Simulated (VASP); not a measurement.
# LuBi (Fm-3m) in VASP: notebook

Runs on LuBi. Level: PBEsol. Tasks: single point.

Everything below comes from runs of VASP 6.6.1. Logs are shortened: lines on timing, memory, paths and dates and some standing lists are left out, and cuts for length are marked.

## Step 1: The cell of the first run

Symmetry: Fm-3m, No. 225, cubic system. Conventional cell: a = 5.792 Å, b = 5.792 Å, c = 5.792 Å, α = 90.00°, β = 90.00°, γ = 90.00°. Lu (site symmetry m-3m) has 6 Bi at 2.90 Å within 3.8 Å. Within 3.8 Å of Bi (site symmetry m-3m) lie 6 Lu at 2.90 Å.

## Step 2: Single point, PBEsol

Contents of INCAR:

```
PREC     = Accurate       # precision mode
ENCUT    = 520            # plane-wave cutoff, eV
EDIFF    = 1E-7           # SCF threshold, eV
ISMEAR   = -1             # smearing method
SIGMA    = 0.08           # smearing width, eV
LREAL    = False          # projectors in reciprocal space
LASPH    = True           # aspherical terms in the spheres
NELM     = 80             # most SCF steps
ALGO     = Normal         # electronic algorithm
ISIF     = 2              # what is computed and relaxed
LWAVE    = False          # write WAVECAR
LCHARG   = False          # write CHGCAR
GGA      = PS             # functional
NBANDS   = 27             # bands
```

Contents of KPOINTS:

```
Automatic mesh
0
Gamma
  14 14 14
```

Contents of POSCAR:

```
LuBi
1.0
    0.0000000000      2.8958493413      2.8958493413
    2.8958493413      0.0000000000      2.8958493413
    2.8958493413      2.8958493413      0.0000000000
Lu Bi
1 1
Direct
    0.5000000000      0.5000000000      0.5000000000
    0.0000000000      0.0000000000      0.0000000000
```

Potentials or basis: VASP PAW PBE potentials, release 64 (Lu, Bi_d).

Command:

```
$ cat potpaw_PBE.64/Lu/POTCAR potpaw_PBE.64/Bi_d/POTCAR > POTCAR
$ mpirun -np 1 vasp_std > vasp.out
```

OUTCAR:

```text
PREC = Accurate
   ENCUT = 520
   EDIFF = 1E-7
   ISMEAR = -1
   LREAL = False
   LASPH = True
   NELM = 80
   ISIF = 2
   GGA = PS

 ion  position               nearest neighbor table
   1  0.500  0.500  0.500-   2 2.90   2 2.90   2 2.90   2 2.90   2 2.90   2 2.90
   2  0.000  0.000  0.000-   1 2.90   1 2.90   1 2.90   1 2.90   1 2.90   1 2.90

  LATTYP: Found a face centered cubic cell.
 ALAT       =     5.7916986826

  Lattice vectors:

 A1 = (   0.0000000000,   2.8958493413,   2.8958493413)
 A2 = (   2.8958493413,   0.0000000000,   2.8958493413)
 A3 = (   2.8958493413,   2.8958493413,   0.0000000000)

Analysis of symmetry for initial positions (statically):
=====================================================================
 Subroutine PRICEL returns:
 Original cell was already a primitive cell.

 Routine SETGRP: Setting up the symmetry group for a
 face centered cubic supercell.

 Subroutine GETGRP returns: Found 48 space group operations
 (whereof 48 operations were pure point group operations)
 out of a pool of 48 trial point group operations.

The static configuration has the point symmetry O_h .

Analysis of symmetry for dynamics (positions and initial velocities):
=====================================================================
 Subroutine PRICEL returns:
 Original cell was already a primitive cell.

 Routine SETGRP: Setting up the symmetry group for a
 face centered cubic supercell.

 Subroutine GETGRP returns: Found 48 space group operations
 (whereof 48 operations were pure point group operations)
 out of a pool of 48 trial point group operations.

The dynamic configuration has the point symmetry O_h .

 Subroutine INISYM returns: Found 48 space group operations
 (whereof 48 operations are pure point group operations),
 and found     1 'primitive' translations

----------------------------------------------------------------------------------------

                                     Primitive cell

  volume of cell :      48.5689

  direct lattice vectors                    reciprocal lattice vectors
     0.000000000  2.895849341  2.895849341    -0.172660916  0.172660916  0.172660916
     2.895849341  0.000000000  2.895849341     0.172660916 -0.172660916  0.172660916
     2.895849341  2.895849341  0.000000000     0.172660916  0.172660916 -0.172660916

  length of vectors
     4.095349413  4.095349413  4.095349413     0.299057479  0.299057479  0.299057479

  position of ions in fractional coordinates (direct lattice)
     0.500000000  0.500000000  0.500000000
     0.000000000  0.000000000  0.000000000

  ion indices of the primitive-cell ions
   primitive index   ion index
                 1           1
                 2           2

----------------------------------------------------------------------------------------

 KPOINTS: Automatic mesh

Automatic generation of k-mesh.
 Grid dimensions read from file:
 generate k-points for:   14   14   14

 Generating k-lattice:

  Cartesian coordinates                     Fractional coordinates (reciprocal lattice)
    -0.012332923  0.012332923  0.012332923     0.071428571  0.000000000  0.000000000
     0.012332923 -0.012332923  0.012332923     0.000000000  0.071428571  0.000000000
     0.012332923  0.012332923 -0.012332923     0.000000000  0.000000000  0.071428571

  Length of vectors
     0.021361249  0.021361249  0.021361249

  Shift w.r.t. Gamma in fractional coordinates (k-lattice)
     0.000000000  0.000000000  0.000000000

 Subroutine IBZKPT returns following result:
 ===========================================

 Found    104 irreducible k-points:

 Following reciprocal coordinates:
            Coordinates               Weight
  0.000000  0.000000  0.000000      1.000000
  0.071429  0.000000  0.000000      8.000000
  0.142857  0.000000  0.000000      8.000000
  0.214286  0.000000  0.000000      8.000000
  0.285714  0.000000  0.000000      8.000000
  0.357143  0.000000  0.000000      8.000000
[... 16 lines left out ...]
  0.214286  0.142857  0.000000     24.000000
  0.285714  0.142857  0.000000     24.000000
 [... further k-points ...]
   k-points           NKPTS =    104   k-points in BZ     NKDIM =    104   number of bands    NBANDS=     27
   number of dos      NEDOS =    301   number of ions     NIONS =      2
   total plane-waves  NPLWV =  27000
   dimension x,y,z NGX =    30 NGY =   30 NGZ =   30
   dimension x,y,z NGXF=    60 NGYF=   60 NGZF=   60
   ions per type =               1   1
   NGX,Y,Z   is equivalent  to a cutoff of  12.18, 12.18, 12.18 a.u.
   NGXF,Y,Z  is equivalent  to a cutoff of  24.36, 24.36, 24.36 a.u.
 SYSTEM =  unknown system
   PREC   = accura    normal or accurate (medium, high low for compatibility)
   ISTART =      0    job   : 0-new  1-cont  2-samecut
   ICHARG =      2    charge: 1-file 2-atom 10-const
   ISPIN  =      1    spin polarized calculation?
   LNONCOLLINEAR =      F non collinear calculations
   LSORBIT =      F    spin-orbit coupling
   LASPH  =      T    aspherical Exc in radial PAW
   ENCUT  =  520.0 eV  38.22 Ry    6.18 a.u.   7.61  7.61  7.61*2*pi/ulx,y,z
   NELM   =     80;   NELMIN=  2; NELMDL= -5     # of ELM steps
   EDIFF  = 0.1E-06   stopping-criterion for ELM
   LREAL  =      F    real-space projection
   EDIFFG = 0.1E-05   stopping-criterion for IOM
   NSW    =      0    number of steps for IOM
   IBRION =     -1    ionic relax: 0-MD 1-quasi-New 2-CG
   NFREE  =      0    steps in history (QN), initial steepest desc. (CG)
   ISIF   =      2    stress and relaxation
   ISYM   =      2    0-nonsym 1-usesym 2-fastsym
   POTIM  = 0.5000    time-step for ionic-motion
   TEBEG  =    0.0;   TEEND  =   0.0 temperature during run
   PSTRESS=    0.0 pullay stress
   NELECT =      40.0000    total number of electrons
   NUPDOWN=      -1.0000    fix difference up-down
   EMIN   =  10.00;   EMAX   =-10.00  energy-range for DOS
   EFERMI =   0.00;   METHOD = LEGACY
   ISMEAR =    -1;   SIGMA  =   0.08  broadening in eV -4-tet -1-fermi 0-gaus
   EFERMI_NEDOS =   21; number of points for ismear=-14 and -15
   IALGO  =     38    algorithm
   IMIX   =      4    mixing-type and parameters
     AMIX     =   0.40;   BMIX     =  1.00
     AMIX_MAG =   1.60;   BMIX_MAG =  1.00
  volume/ion in A,a.u.               =      24.28       163.88
  Fermi-wavevector in a.u.,A,eV,Ry     =   1.534531  2.899842 32.038781  2.354784
  Thomas-Fermi vector in A             =   2.641446
   LORBIT       =      0    0 simple, 1 ext, 2 COOP (PROOUT), +10 PAW based schemes
   GGA     = PS    functional components
   LHFCALC =     F    Hartree Fock is set to
   AEXX    =    0.0000 exact exchange contribution
   IVDW    =     0    specifies the selected vdW correction
   LEPSILON=     F    determine dielectric tensor
   LRPA    =     F    only Hartree local field effects (RPA)
 non-spin polarized calculation
  energy-cutoff  :      520.00
  volume of cell :       48.57
 maximum number of plane-waves:      1326
   NGX = 15   NGY = 15   NGZ = 15

 number of electron      39.9999996 magnetization

 Free energy of the ion-electron system (eV)
  ---------------------------------------------------
  ext. energy  EPLUGINS =         0.00000000
  ---------------------------------------------------
  free energy    TOTEN  =       -10.40022840 eV

  energy without entropy =      -10.39268285  energy(sigma->0) =      -10.39645562

 E-fermi :   6.7616     XC(G=0): -11.5787

 val. band max:        6.7135090773   @ k =   0.1429   0.1429   0.0000
 cond. band min:       6.7674718275   @ k =   0.0714   0.0714   0.0000
 fundamental gap:      0.0539627503
 Fermi energy:         6.7616136176

 k-point     1 :       0.0000    0.0000    0.0000
  band No.  band energies     occupation
      1     -49.5510      2.00000
      2     -20.2645      2.00000
      3     -20.2645      2.00000
      4     -20.2645      2.00000
      5     -15.6115      2.00000
      6     -15.6115      2.00000
[... 19 lines left out ...]
     26      10.5665      0.00000
     27      12.9327      0.00000

 k-point     2 :       0.0714    0.0000    0.0000
  band No.  band energies     occupation
      1     -49.5508      2.00000
      2     -20.2717      2.00000
      3     -20.2680      2.00000
      4     -20.2680      2.00000
      5     -15.6057      2.00000
      6     -15.6057      2.00000
[... 19 lines left out ...]
     26      11.2802      0.00000
     27      13.1675      0.00000

 k-point     3 :       0.1429    0.0000    0.0000
  band No.  band energies     occupation
      1     -49.5504      2.00000
      2     -20.2918      2.00000
      3     -20.2776      2.00000
      4     -20.2776      2.00000
      5     -15.5892      2.00000
      6     -15.5892      2.00000
[... 19 lines left out ...]
     26      12.5905      0.00000
     27      13.7919      0.00000

 k-point     4 :       0.2143    0.0000    0.0000
  band No.  band energies     occupation
      1     -49.5498      2.00000
      2     -20.3205      2.00000
      3     -20.2914      2.00000
      4     -20.2914      2.00000
      5     -15.5654      2.00000
      6     -15.5654      2.00000
[... 19 lines left out ...]
     26      13.5030      0.00000
     27      14.5095      0.00000

 k-point     5 :       0.2857    0.0000    0.0000
  band No.  band energies     occupation
      1     -49.5491      2.00000
      2     -20.3520      2.00000
      3     -20.3065      2.00000
      4     -20.3065      2.00000
      5     -15.5391      2.00000
      6     -15.5391      2.00000
[... 19 lines left out ...]
     26      13.1432      0.00000
     27      15.6971      0.00000

 k-point     6 :       0.3571    0.0000    0.0000
  band No.  band energies     occupation
      1     -49.5485      2.00000
      2     -20.3801      2.00000
      3     -20.3201      2.00000
      4     -20.3201      2.00000
      5     -15.5154      2.00000
      6     -15.5154      2.00000
[... 444 lines left out ...]
      1     -49.5506      2.00000
      2     -20.2849      2.00000
      3     -20.2755      2.00000
      4     -20.2693      2.00000
      5     -15.6031      2.00000
      6     -15.5901      2.00000
[... 19 lines left out ...]
     26      12.2326      0.00000
     27      13.5317      0.00000

 k-point    22 :       0.1429    0.1429    0.0000
  band No.  band energies     occupation
      1     -49.5502      2.00000
      2     -20.3111      2.00000
      3     -20.2733      2.00000
      4     -20.2733      2.00000
      5     -15.6073      2.00000
      6     -15.5670      2.00000
[... 19 lines left out ...]
     26      14.0436      0.00000
     27      14.0561      0.00000

 k-point    23 :       0.2143    0.1429    0.0000
  band No.  band energies     occupation
      1     -49.5498      2.00000
      2     -20.3310      2.00000
      3     -20.2815      2.00000
      4     -20.2800      2.00000
      5     -15.5998      2.00000
      6     -15.5503      2.00000
[... 19 lines left out ...]
     26      14.6243      0.00000
     27      14.8751      0.00000

 k-point    24 :       0.2857    0.1429    0.0000
  band No.  band energies     occupation
      1     -49.5492      2.00000
      2     -20.3512      2.00000
      3     -20.2964      2.00000
      4     -20.2913      2.00000
      5     -15.5824      2.00000
      6     -15.5339      2.00000
[... 19 lines left out ...]
     26      13.9318      0.00000
     27      15.4125      0.00000

 [... further k-points ...]
[... 5 lines left out ...]
  --------------------------------------------------------------------------------------
  -------------------------------------------------------------------------------------
  Total        4.6005340      4.6005340      4.6005340      0.0000000      0.0000000     -0.0000000
  in kB      151.7612664    151.7612664    151.7612664      0.0000000      0.0000000     -0.0000000
  external PRESSURE =     151.7612664 kB  Pullay stress =       0.0000000 kB

 VOLUME and BASIS-vectors are now :
 -----------------------------------------------------------------------------
  energy-cutoff  :      520.00
  volume of cell :       48.57
      direct lattice vectors                 reciprocal lattice vectors
     0.000000000  2.895849341  2.895849341    -0.172660916  0.172660916  0.172660916
     2.895849341  0.000000000  2.895849341     0.172660916 -0.172660916  0.172660916
     2.895849341  2.895849341  0.000000000     0.172660916  0.172660916 -0.172660916

 POSITION                                       TOTAL-FORCE (eV/Angst)
 -----------------------------------------------------------------------------------
      2.89585      2.89585      2.89585         0.000000      0.000000      0.000000
      0.00000      0.00000      0.00000         0.000000      0.000000      0.000000
 -----------------------------------------------------------------------------------
    total drift:                                0.000000      0.000000      0.000000

  FREE ENERGIE OF THE ION-ELECTRON SYSTEM (eV)
  ---------------------------------------------------
  free  energy   TOTEN  =       -10.4002283950 eV

  energy  without entropy=      -10.3926828544  energy(sigma->0) =      -10.39645562
```

Wall time 4.6 min (1 thread of Intel Xeon 8259CL, shared host); peak memory 0.26 GiB.

What came out:

| Property | Result |
| --- | --- |
| Free energy | -10.4002 eV |
| Pressure | 15.2 GPa |
| Band gap on the k mesh | zero (bands 20 and 21 overlap by 1.90 eV) |

Levels at points of the mesh, in eV from the Fermi level:
```
           k point  band 18  band 19  band 20  band 21  band 22  band 23
(0.00, 0.00, 0.00)     1.11     1.11     1.11     1.47     1.47     1.47
(0.50, 0.00, 0.00)    -5.05    -2.22    -2.22     3.14     3.19     3.19
(0.50, 0.50, 0.00)    -3.79    -0.86    -0.78    -0.78     2.45     3.39
```

Caveat: the cell stands under pressure; the PAW data sets were made with another functional, which shifts forces and pressure a little; spin-orbit coupling is left out, which moves the levels of the heavy elements.

## Step 3: Single point, PBEsol

This run uses another cell than the first one, of 25.42 Å³/atom.

Contents of INCAR:

```
SYSTEM = LuBi
ALGO = Normal ; EDIFF = 1E-6
ENCUT = 520 ; GGA = PS
ISIF = 2 ; ISMEAR = -1
LASPH = .True. ; LCHARG = .False.
LREAL = .False. ; LWAVE = .False.
NBANDS = 27 ; NELM = 100
PREC = Accurate ; SIGMA = 0.08
```

Contents of KPOINTS:

```
k-points
0
Gamma
  14 14 14
  0 0 0
```

Contents of POSCAR:

```
LuBi
1.0
    0.0000000000      2.9402694332      2.9402694332
    2.9402694332      0.0000000000      2.9402694332
    2.9402694332      2.9402694332      0.0000000000
Lu Bi
1 1
Direct
    0.5000000000      0.5000000000      0.5000000000
    0.0000000000      0.0000000000      0.0000000000
```

Potentials or basis: VASP PAW PBE potentials, release 64 (Lu, Bi_d).

Command:

```
$ cat potpaw_PBE.64/Lu/POTCAR potpaw_PBE.64/Bi_d/POTCAR > POTCAR
$ mpirun -np 1 vasp_std > vasp.out
```

Wall time 4.1 min (1 thread of Intel Xeon 8259CL, shared host); peak memory 0.26 GiB.

It converged, with:

| Property | Result |
| --- | --- |
| Free energy | -10.5797 eV |
| Pressure | 10.1 GPa |
| Band gap on the k mesh | zero (bands 20 and 21 overlap by 1.88 eV) |

Levels at points of the mesh, in eV from the Fermi level:
```tsv
k point	band 17	band 18	band 19	band 20	band 21	band 22	band 23	band 24
(0.00, 0.00, 0.00)	-5.16	1.12	1.12	1.12	1.32	1.32	1.32	2.22
(0.50, 0.00, 0.00)	-5.15	-5.14	-2.12	-2.12	3.03	3.12	3.12	3.37
(0.50, 0.50, 0.00)	-5.16	-3.71	-0.84	-0.84	-0.76	2.17	3.25	4.08
```

Caveat: the cell stands under pressure; the PAW data sets were made with another functional, which shifts forces and pressure a little; spin-orbit coupling is left out, which moves the levels of the heavy elements.

(Part 1 of 2 ends here.)

The gap in the log of VASP goes by the Fermi energy; the results here count the filled bands.